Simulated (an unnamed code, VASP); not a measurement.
**InTe in two plane-wave programs**

Aim: how closely do two programs agree when they are given the same cell, functional and k mesh?

Program: the unnamed code. Level of theory: plane waves, with VASP 6.6.1 beside it; relaxation of cell and atoms at PBEsol, spin-orbit coupling. Results are calculated unless marked as measured.

## (1) Starting point

It takes space group Fm-3m (No. 225, cubic). Conventional cell: a = 6.160 Å, b = 6.160 Å, c = 6.160 Å, α = 90.00°, β = 90.00°, γ = 90.00°. Nearest to Te lie 6 In at 3.08 Å. Nearest to In lie 6 Te at 3.08 Å. Farther neighbours and most contacts between anions are not listed.

Structure file:

```xyz
2
Lattice="0.0000 3.0800 3.0800 3.0800 0.0000 3.0800 3.0800 3.0800 0.0000" Properties=species:S:1:pos:R:3 pbc="T T T"
Te    3.0800    3.0800    3.0800
In    0.0000    0.0000    0.0000
```

## (2) VASP: relaxation of cell and atoms, PBEsol, spin-orbit coupling

The relaxed volume is the usual yardstick between codes: its relative difference is about their pressure difference at one cell divided by the bulk modulus.

Lines of VASP's logs that name or quote its potential files are left out.

Input file INCAR:

```
SYSTEM = InTe
PREC = Accurate
ENCUT = 450
EDIFF = 1E-06
NELM = 100
ISMEAR = 1
SIGMA = 0.1
LREAL = .FALSE.
ALGO = Normal
GGA = PS
LNONCOLLINEAR = .TRUE.
MAGMOM = 0 0 0 0 0 0
NBANDS = 30
GGA_COMPAT = .FALSE.
LASPH = .TRUE.
LSORBIT = .TRUE.
LORBIT = 11
LWAVE = .FALSE.
LCHARG = .FALSE.
KPAR = 2
IBRION = 2
NSW = 50
ISIF = 3
EDIFFG = -0.01
```

Input file POSCAR:

```
InTe
1.0
    0.0000000000      3.0800000000      3.0800000000
    3.0800000000      0.0000000000      3.0800000000
    3.0800000000      3.0800000000      0.0000000000
Te In
1 1
Direct
    0.5000000000      0.5000000000      0.5000000000
    0.0000000000      0.0000000000      0.0000000000
```

Input file KPOINTS:

```
Automatic mesh
0
Gamma
6 6 6
0 0 0
```

PAW data sets: Te and In_d (PBE family, release 64).

Launch:

```sh
$ mpirun -np 2 vasp_ncl
```

Numbers of over 12 decimals in the logs are rounded to 6 here.

The program printed:

```text
[banner, memory and clock lines left out]
running    2 mpi-ranks, on    1 nodes
 distrk:  each k-point on    1 cores,    2 groups
 distr:  one band on    1 cores,    1 groups

 POSCAR found type information on POSCAR TeIn
 POSCAR found :  2 types and       2 ions
|                                                                             |
|               ----> ADVICE to this user running VASP <----                  |
|                                                                             |
|     You enforced a specific xc type in the INCAR file but a different       |
|     [... a line on the potential file left out ...]
|     I HOPE YOU KNOW WHAT YOU ARE DOING!                                     |
|                                                                             |

 LDA part: xc-table for (Slater+PW92), standard interpolation
 POSCAR, INCAR and KPOINTS ok, starting setup
 FFT: planning ... GRIDC
 FFT: planning ... GRID_SOFT
 FFT: planning ... GRID
 WAVECAR not read
 entering main loop
       N       E                     dE             d eps       ncg     rms          rms(c)
DAV:   1     0.152151704387E+03    0.15215E+03   -0.75910E+03   966   0.124E+03
DAV:   2     0.788813059222E+01   -0.14426E+03   -0.13917E+03   974   0.334E+02
DAV:   3    -0.659960018788E+01   -0.14488E+02   -0.14247E+02  1220   0.118E+02
DAV:   4    -0.720637143919E+01   -0.60677E+00   -0.60491E+00  1214   0.240E+01
DAV:   5    -0.723933401600E+01   -0.32963E-01   -0.32959E-01  1406   0.511E+00    0.561E+00
DAV:   6    -0.717246955550E+01    0.66864E-01   -0.11477E-01  1362   0.655E+00    0.346E+00
DAV:   7    -0.716790694402E+01    0.45626E-02   -0.43825E-02  1288   0.222E+00    0.174E+00
DAV:   8    -0.716816964312E+01   -0.26270E-03   -0.27582E-03  1200   0.429E-01    0.451E-01
DAV:   9    -0.716778596721E+01    0.38368E-03   -0.15601E-03  1300   0.681E-01    0.119E-01
DAV:  10    -0.716782674739E+01   -0.40780E-04   -0.21761E-04  1228   0.158E-01    0.374E-02
DAV:  11    -0.716783076170E+01   -0.40143E-05   -0.11184E-05  1324   0.261E-02    0.183E-02
DAV:  12    -0.716783137527E+01   -0.61357E-06   -0.10118E-06   972   0.948E-03
   1 F= -.71678314E+01 E0= -.71660881E+01  d E =-.716783E+01  mag=    -0.0000    -0.0000     0.0000
 curvature:   0.00 expect dE= 0.000E+00 dE for cont linesearch  0.000E+00
 trial: gam= 0.00000 g(F)=  0.619E-60 g(S)=  0.403E-03 ort = 0.000E+00 (trialstep = 0.100E+01)
 search vector abs. value=  0.403E-03
 bond charge predicted
       N       E                     dE             d eps       ncg     rms          rms(c)
DAV:   1    -0.717280628346E+01   -0.49755E-02   -0.12087E-01  1222   0.623E+00    0.423E-01
DAV:   2    -0.716876160944E+01    0.40447E-02   -0.84825E-03  1226   0.188E+00    0.161E-01
DAV:   3    -0.716803742902E+01    0.72418E-03   -0.21502E-03  1352   0.854E-01    0.396E-02
DAV:   4    -0.716801651081E+01    0.20918E-04   -0.10610E-04  1056   0.948E-02    0.261E-02
DAV:   5    -0.716801247477E+01    0.40360E-05   -0.53616E-06  1200   0.201E-02    0.269E-02
DAV:   6    -0.716800905845E+01    0.34163E-05   -0.23079E-06  1186   0.188E-02    0.508E-03
DAV:   7    -0.716800819608E+01    0.86236E-06   -0.95436E-07   790   0.159E-02
   2 F= -.71680082E+01 E0= -.71663247E+01  d E =-.176821E-03  mag=    -0.0000    -0.0000     0.0000
 trial-energy change:   -0.000177  1 .order   -0.000172   -0.000403    0.000058
 step:   0.8806(harm=  0.8746)  dis= 0.00000  next Energy=    -7.168012 (dE=-0.180E-03)
 reached required accuracy - stopping structural energy minimisation
```

Parts of OUTCAR (step 2):

```text
ion  position               nearest neighbor table
   1  0.500  0.500  0.500-   2 3.08   2 3.08   2 3.08   2 3.08   2 3.08   2 3.08
   2  0.000  0.000  0.000-   1 3.08   1 3.08   1 3.08   1 3.08   1 3.08   1 3.08

  LATTYP: Found a face centered cubic cell.
 ALAT       =     6.1600000000

 Subroutine GETGRP returns: Found 48 space group operations
 (whereof 48 operations were pure point group operations)

The static configuration has the point symmetry O_h .

 Found     16 irreducible k-points:

   k-points           NKPTS =     16   k-points in BZ     NKDIM =     16   number of bands    NBANDS=     30

   dimension x,y,z NGX =    30 NGY =   30 NGZ =   30
   dimension x,y,z NGXF=    60 NGYF=   60 NGZF=   60

   ENCUT  =  450.0 eV  33.07 Ry    5.75 a.u.   7.53  7.53  7.53*2*pi/ulx,y,z

   NELECT =      19.0000    total number of electrons

 k-points in reciprocal lattice and weights: Automatic mesh
   0.00000000  0.00000000  0.00000000       0.005
   0.16666667  0.00000000  0.00000000       0.037
   0.33333333  0.00000000  0.00000000       0.037
   0.50000000  0.00000000  0.00000000       0.019
   0.16666667  0.16666667  0.00000000       0.028
   0.33333333  0.16666667  0.00000000       0.111
   0.50000000  0.16666667  0.00000000       0.111
  -0.33333333  0.16666667  0.00000000       0.111
  -0.16666667  0.16666667  0.00000000       0.056
[...]
-0.33333333  0.33333333  0.16666667       0.111
  -0.33333333  0.50000000  0.16666667       0.056

 average (electrostatic) potential at core
       1 -87.6012       2 -94.3516

 E-fermi :   6.6377

 k-point     1 :       0.0000    0.0000    0.0000
  band No.  band energies     occupation
    ...
     16       4.6311      1.00000
     17       5.5013      1.00000
     18       5.5013      1.00000
     19       5.5013      1.00000
     20       5.5013      1.00000
     21      11.6296      0.00000
     22      11.6296      0.00000
     23      12.3091      0.00000
     24      12.3091      0.00000
     25      12.3091      0.00000
    ...

 k-point     2 :       0.1667    0.0000    0.0000
  band No.  band energies     occupation
    ...
     14       2.6073      1.00000
     15       4.9330      1.00000
     16       4.9330      1.00000
     17       5.5312      1.00000
     18       5.5312      1.00000
     19       6.8427     -0.00676
     20       6.8427     -0.00676
     21      10.4061      0.00000
     22      10.4061      0.00000
     23      10.8448      0.00000
    ...

 k-point     3 :       0.3333    0.0000    0.0000
  band No.  band energies     occupation
    ...
     14       0.6979      1.00000
     15       5.0708      1.00000
     16       5.0708      1.00000
     17       5.6432      1.00000
     18       5.6432      1.00000
     19       7.7072     -0.00000
     20       7.7072     -0.00000
     21       9.1143      0.00000
     22       9.1143      0.00000
     23       9.4750      0.00000
    ...

  Total       -0.0106921     -0.0106921     -0.0106921      0.0000000      0.0000000     -0.0000000
  in kB       -0.2915755     -0.2915755     -0.2915755      0.0000000      0.0000000     -0.0000000
  external PRESSURE =      -0.2915755 kB  Pullay stress =       0.0000000 kB

  energy-cutoff  :      450.00
  volume of cell :       58.75
      direct lattice vectors                 reciprocal lattice vectors
     0.000000000  3.085542044  3.085542044    -0.162046082  0.162046082  0.162046082
     3.085542044  0.000000000  3.085542044     0.162046082 -0.162046082  0.162046082
     3.085542044  3.085542044 -0.000000000     0.162046082  0.162046082 -0.162046082

 POSITION                                       TOTAL-FORCE (eV/Angst)
 -----------------------------------------------------------------------------------
      3.08554      3.08554      3.08554         0.000000      0.000000      0.000000
      6.17108      6.17108      6.17108        -0.000000     -0.000000     -0.000000
 -----------------------------------------------------------------------------------
    total drift:                                0.000000      0.000000      0.000000

  FREE ENERGIE OF THE ION-ELECTRON SYSTEM (eV)
  ---------------------------------------------------
  free  energy   TOTEN  =        -7.1680081961 eV

  energy  without entropy=       -7.1629576647  energy(sigma->0) =       -7.16632469

 reached required accuracy - stopping structural energy minimisation

 Spin-Orbit-Coupling matrix elements
 Ion:    1  E_soc:     -0.2166460
 Ion:    2  E_soc:     -0.0661284

 total charge
# of ion       s       p       d       tot
------------------------------------------
    1        1.381   1.956   0.034   3.371
    2        0.960   0.480   9.871  11.310
--------------------------------------------------
tot          2.341   2.435   9.904  14.680

 magnetization (x)
# of ion       s       p       d       tot
------------------------------------------
    1       -0.000   0.000   0.000   0.000
    2        0.000  -0.000   0.000   0.000
--------------------------------------------------
tot         -0.000   0.000   0.000   0.000

 magnetization (y)
# of ion       s       p       d       tot
------------------------------------------
    1       -0.000  -0.000   0.000  -0.000
    2        0.000   0.000   0.000   0.000
--------------------------------------------------
tot         -0.000  -0.000   0.000  -0.000

 magnetization (z)
# of ion       s       p       d       tot
------------------------------------------
    1       -0.000   0.000  -0.000  -0.000
    2       -0.000  -0.000  -0.000  -0.000
--------------------------------------------------
tot         -0.000   0.000  -0.000  -0.000

[... 3 further parts left out ...]
```

CONTCAR:

```
InTe
   1.00000000000000
     0.0000000000000000    3.0855420444171600    3.0855420444171600
     3.0855420444171600    0.0000000000000000    3.0855420444171600
     3.0855420444171600    3.0855420444171600   -0.0000000000000000
  Te              In
     1     1
Direct
     0.5000000000000000    0.5000000000000000    0.5000000000000000
     1.0000000000000000    1.0000000000000000    1.0000000000000000
```

This run has no spin polarisation. Its electron count is odd, so without a moment it is a metal by construction.

(Continued in part 2 of 2.)

[Lines on the potential files, build, host, timing and source positions are cut from VASP's logs without a mark.]

[Logs are printed without paths, hosts, clocks, repeated set-up lines and the standing remarks that a program may print on its own settings, such as how far it seeks lower states.]

[Hosts, paths, dates, database ids (printed as entryN), source tags and the programs' standing remarks are cut or masked in the printed files.]
